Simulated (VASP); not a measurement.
# ZnPt (P4/mmm) in VASP: single point with PBEsol

Aim: the single point of ZnPt with PBEsol.

Program: VASP 6.6.1. These are calculated values, not measurements. Logs are shortened: lines on timing, memory, paths and dates and some standing lists are left out, and cuts for length are marked.

### Step 1. Starting point

It takes space group P4/mmm (No. 123, tetragonal). The conventional cell has a = 2.837 Å, b = 2.837 Å, c = 3.468 Å, α = 90.00°, β = 90.00°, γ = 90.00°. Zn (site symmetry 4/mmm) is surrounded by 8 Pt at 2.65 Å and 4 Zn at 2.84 Å. Around Pt (site symmetry 4/mmm) lie 8 Zn at 2.65 Å and 4 Pt at 2.84 Å.

### Step 2. Single point, PBEsol

INCAR

```
PREC = Accurate
ENCUT = 520
EDIFF = 1E-6
ISMEAR = 0
SIGMA = 0.05
LREAL = F
LASPH = T
NELM = 60
ALGO = Fast
ISIF = 2
LWAVE = F
LCHARG = F
GGA = PS
NBANDS = 18
```

KPOINTS

```
Automatic mesh
0
Gamma
  12 12 10
```

POSCAR

```
ZnPt
1.0
    2.8366222366      0.0000000000      0.0000000000
    0.0000000000      2.8366222366      0.0000000000
    0.0000000000      0.0000000000      3.4678566213
Zn Pt
1 1
Direct
    0.5000000000      0.5000000000      0.5000000000
    0.0000000000      0.0000000000      0.0000000000
```

Potentials or basis: VASP PAW PBE potentials, release 64 (Zn, Pt).

On the command line:

```bash
> cat potpaw_PBE.64/Zn/POTCAR potpaw_PBE.64/Pt/POTCAR > POTCAR
> mpirun -np 1 vasp_std > vasp.out
```

OUTCAR:

```text
PREC = Accurate
   ENCUT = 520
   EDIFF = 1E-6
   ISMEAR = 0
   LREAL = F
   LASPH = T
   NELM = 60
   ISIF = 2
   GGA = PS

 ion  position               nearest neighbor table
   1  0.500  0.500  0.500-   2 2.65   2 2.65   2 2.65   2 2.65   2 2.65   2 2.65   2 2.65   2 2.65

   2  0.000  0.000  0.000-   1 2.65   1 2.65   1 2.65   1 2.65   1 2.65   1 2.65   1 2.65   1 2.65

  LATTYP: Found a simple tetragonal cell.
 ALAT       =     2.8366222366
 C/A-ratio  =     1.2225302956

  Lattice vectors:

 A1 = (   2.8366222366,   0.0000000000,   0.0000000000)
 A2 = (   0.0000000000,   2.8366222366,   0.0000000000)
 A3 = (   0.0000000000,   0.0000000000,   3.4678566213)

Analysis of symmetry for initial positions (statically):
=====================================================================
 Subroutine PRICEL returns:
 Original cell was already a primitive cell.

 Routine SETGRP: Setting up the symmetry group for a
 simple tetragonal supercell.

 Subroutine GETGRP returns: Found 16 space group operations
 (whereof 16 operations were pure point group operations)
 out of a pool of 16 trial point group operations.

The static configuration has the point symmetry D_4h.

Analysis of symmetry for dynamics (positions and initial velocities):
=====================================================================
 Subroutine PRICEL returns:
 Original cell was already a primitive cell.

 Routine SETGRP: Setting up the symmetry group for a
 simple tetragonal supercell.

 Subroutine GETGRP returns: Found 16 space group operations
 (whereof 16 operations were pure point group operations)
 out of a pool of 16 trial point group operations.

The dynamic configuration has the point symmetry D_4h.

 Subroutine INISYM returns: Found 16 space group operations
 (whereof 16 operations are pure point group operations),
 and found     1 'primitive' translations

----------------------------------------------------------------------------------------

                                     Primitive cell

  volume of cell :      27.9039

  direct lattice vectors                    reciprocal lattice vectors
     2.836622237  0.000000000  0.000000000     0.352531961  0.000000000  0.000000000
     0.000000000  2.836622237  0.000000000     0.000000000  0.352531961  0.000000000
     0.000000000  0.000000000  3.467856621     0.000000000  0.000000000  0.288362556

  length of vectors
     2.836622237  2.836622237  3.467856621     0.352531961  0.352531961  0.288362556

  position of ions in fractional coordinates (direct lattice)
[... 75 lines left out ...]
   LSORBIT =      F    spin-orbit coupling
   LASPH  =      T    aspherical Exc in radial PAW
   ENCUT  =  520.0 eV  38.22 Ry    6.18 a.u.   5.27  5.27  6.45*2*pi/ulx,y,z
   NELM   =     60;   NELMIN=  2; NELMDL= -5     # of ELM steps
   EDIFF  = 0.1E-05   stopping-criterion for ELM
   LREAL  =      F    real-space projection
   EDIFFG = 0.1E-04   stopping-criterion for IOM
   NSW    =      0    number of steps for IOM
   IBRION =     -1    ionic relax: 0-MD 1-quasi-New 2-CG
   NFREE  =      0    steps in history (QN), initial steepest desc. (CG)
   ISIF   =      2    stress and relaxation
   ISYM   =      2    0-nonsym 1-usesym 2-fastsym
   POTIM  = 0.5000    time-step for ionic-motion
   TEBEG  =    0.0;   TEEND  =   0.0 temperature during run
   PSTRESS=    0.0 pullay stress
   NELECT =      22.0000    total number of electrons
   NUPDOWN=      -1.0000    fix difference up-down
   EMIN   =  10.00;   EMAX   =-10.00  energy-range for DOS
   EFERMI =   0.00;   METHOD = LEGACY
   ISMEAR =     0;   SIGMA  =   0.05  broadening in eV -4-tet -1-fermi 0-gaus
   EFERMI_NEDOS =   21; number of points for ismear=-14 and -15
   IALGO  =     68    algorithm
   IMIX   =      4    mixing-type and parameters
     AMIX     =   0.40;   BMIX     =  1.00
     AMIX_MAG =   1.60;   BMIX_MAG =  1.00
  volume/ion in A,a.u.               =      13.95        94.15
  Fermi-wavevector in a.u.,A,eV,Ry     =   1.512380  2.857984 31.120526  2.287294
  Thomas-Fermi vector in A             =   2.622312
   LORBIT       =      0    0 simple, 1 ext, 2 COOP (PROOUT), +10 PAW based schemes
   GGA     = PS    functional components
   LHFCALC =     F    Hartree Fock is set to
   AEXX    =    0.0000 exact exchange contribution
   IVDW    =     0    specifies the selected vdW correction
   LEPSILON=     F    determine dielectric tensor
   LRPA    =     F    only Hartree local field effects (RPA)
 non-spin polarized calculation
 RMM-DIIS sequential band-by-band and
 Gauss-broadening in eV      SIGMA  =   0.05
  energy-cutoff  :      520.00
  volume of cell :       27.90
 maximum number of plane-waves:       773
 NGX is ok and might be reduce to    24
   NGX = 11   NGY = 11   NGZ = 13

 number of electron      22.0000018 magnetization

 Free energy of the ion-electron system (eV)
  ---------------------------------------------------
  ext. energy  EPLUGINS =         0.00000000
  ---------------------------------------------------
  free energy    TOTEN  =        -9.67585560 eV

  energy without entropy =       -9.67539866  energy(sigma->0) =       -9.67562713

 E-fermi :   7.6675     XC(G=0): -13.1527

 val. band max:        7.5777255142   @ k =   0.4167   0.1667   0.5000
 cond. band min:       7.6802901586   @ k =   0.2500   0.2500   0.5000
 fundamental gap:      0.1025646445
 Fermi energy:         7.6675481034

 k-point     1 :       0.0000    0.0000    0.0000
  band No.  band energies     occupation
      1      -3.0747      2.00000
      2      -0.2341      2.00000
      3      -0.1643      2.00000
      4       0.6548      2.00000
      5       0.6548      2.00000
      6       0.9051      2.00000
[... 481 lines left out ...]
      5       0.9422      2.00000
      6       2.3124      2.00000
[... 10 lines left out ...]
     17      21.1538      0.00000
     18      21.3570      0.00000

 [... further k-points ...]
[... 5 lines left out ...]
  --------------------------------------------------------------------------------------
  -------------------------------------------------------------------------------------
  Total        0.0950050      0.0950050      0.1226671      0.0000000      0.0000000      0.0000000
  in kB        5.4549780      5.4549780      7.0432710      0.0000000      0.0000000      0.0000000
  external PRESSURE =       5.9844090 kB  Pullay stress =       0.0000000 kB

 VOLUME and BASIS-vectors are now :
 -----------------------------------------------------------------------------
  energy-cutoff  :      520.00
  volume of cell :       27.90
      direct lattice vectors                 reciprocal lattice vectors
     2.836622237  0.000000000  0.000000000     0.352531961  0.000000000  0.000000000
     0.000000000  2.836622237  0.000000000     0.000000000  0.352531961  0.000000000
     0.000000000  0.000000000  3.467856621     0.000000000  0.000000000  0.288362556

 POSITION                                       TOTAL-FORCE (eV/Angst)
 -----------------------------------------------------------------------------------
      1.41831      1.41831      1.73393         0.000000      0.000000      0.000000
      0.00000      0.00000      0.00000         0.000000      0.000000      0.000000
 -----------------------------------------------------------------------------------
    total drift:                                0.000000      0.000000     -0.000000

  FREE ENERGIE OF THE ION-ELECTRON SYSTEM (eV)
  ---------------------------------------------------
  free  energy   TOTEN  =        -9.6758556000 eV

  energy  without entropy=       -9.6753986606  energy(sigma->0) =       -9.67562713
```

stdout:

```text
POSCAR found type information on POSCAR ZnPt
 POSCAR found :  2 types and       2 ions
 scaLAPACK will be used
 -----------------------------------------------------------------------------
|                                                                             |
|                                                                             |
|     You enforced a specific xc type in the INCAR file but a different       |
|     I HOPE YOU KNOW WHAT YOU ARE DOING!                                     |
|                                                                             |
 -----------------------------------------------------------------------------

 LDA part: xc-table for (Slater+PW92), standard interpolation
 POSCAR, INCAR and KPOINTS ok, starting setup
 FFT: planning ... GRIDC
 FFT: planning ... GRID_SOFT
 FFT: planning ... GRID
 WAVECAR not read
 entering main loop
```

Wall time 42 s (1 thread of AMD EPYC 9R45 (Zen 5), shared host); peak memory 0.18 GiB.

What came out:

| Property | Result |
| --- | --- |
| Free energy | -9.6759 eV |
| Pressure | 0.6 GPa |
| Band gap on the k mesh | none (metal or under the smearing width) |

Caveat: the PAW data sets were made with another functional, which shifts forces and pressure a little. Spin-orbit coupling is left out, which matters for the levels of Pt.
